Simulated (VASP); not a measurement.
Here is a VASP 6.6.1 calculation.

The input INCAR:

```
PREC = Accurate
ENCUT = 520
EDIFF = 1E-7
ISMEAR = 0
SIGMA = 0.05
LREAL = F
LASPH = T
NELM = 60
ALGO = Normal
ISIF = 2
LWAVE = F
LCHARG = F
GGA = PE
NBANDS = 26
```

KPOINTS

```
regular mesh
0
Gamma
  6 6 6
```

The input POSCAR:

```
K2PdC2
1.0
    5.1181840614      0.0000000000      0.0000000000
   -2.5590920307      4.4324774185      0.0000000000
    0.0000000000      0.0000000000      5.2581371800
K Pd C
2 1 2
Direct
    0.6666666667      0.3333333333      0.7201982100
    0.3333333333      0.6666666667      0.2798017900
    0.0000000000      0.0000000000      0.0000000000
    0.0000000000      0.0000000000      0.6201967800
    0.0000000000      0.0000000000      0.3798032200
```

Potentials or basis: VASP PAW PBE potentials, release 64 (K_sv, Pd, C).

Command:

```bash
$ cat potpaw_PBE.64/K_sv/POTCAR potpaw_PBE.64/Pd/POTCAR potpaw_PBE.64/C/POTCAR > POTCAR
$ mpirun -np 1 vasp_std > vasp.out
```

Task: Predict the band gap on the k mesh.

Result: 1.42 eV, indirect (least direct gap 1.44 eV).

Task: What does it give for the pressure?

Result: 1.2 GPa.

Forces in eV/Å, atoms in the order of the input:
```
K    0.000  0.000 -0.010
K    0.000  0.000  0.010
Pd   0.000  0.000  0.000
C    0.000  0.000  0.396
C    0.000  0.000 -0.396
```

A k mesh can miss the band edges. A hybrid or GW would open this gap; PBE tends to underestimate it.

The PBE single point behind this (5 atoms in its input) needed 68 s (wall time) on one MPI rank of Intel Xeon Platinum 8559C (Emerald Rapids). The host was shared, so the time is rough.
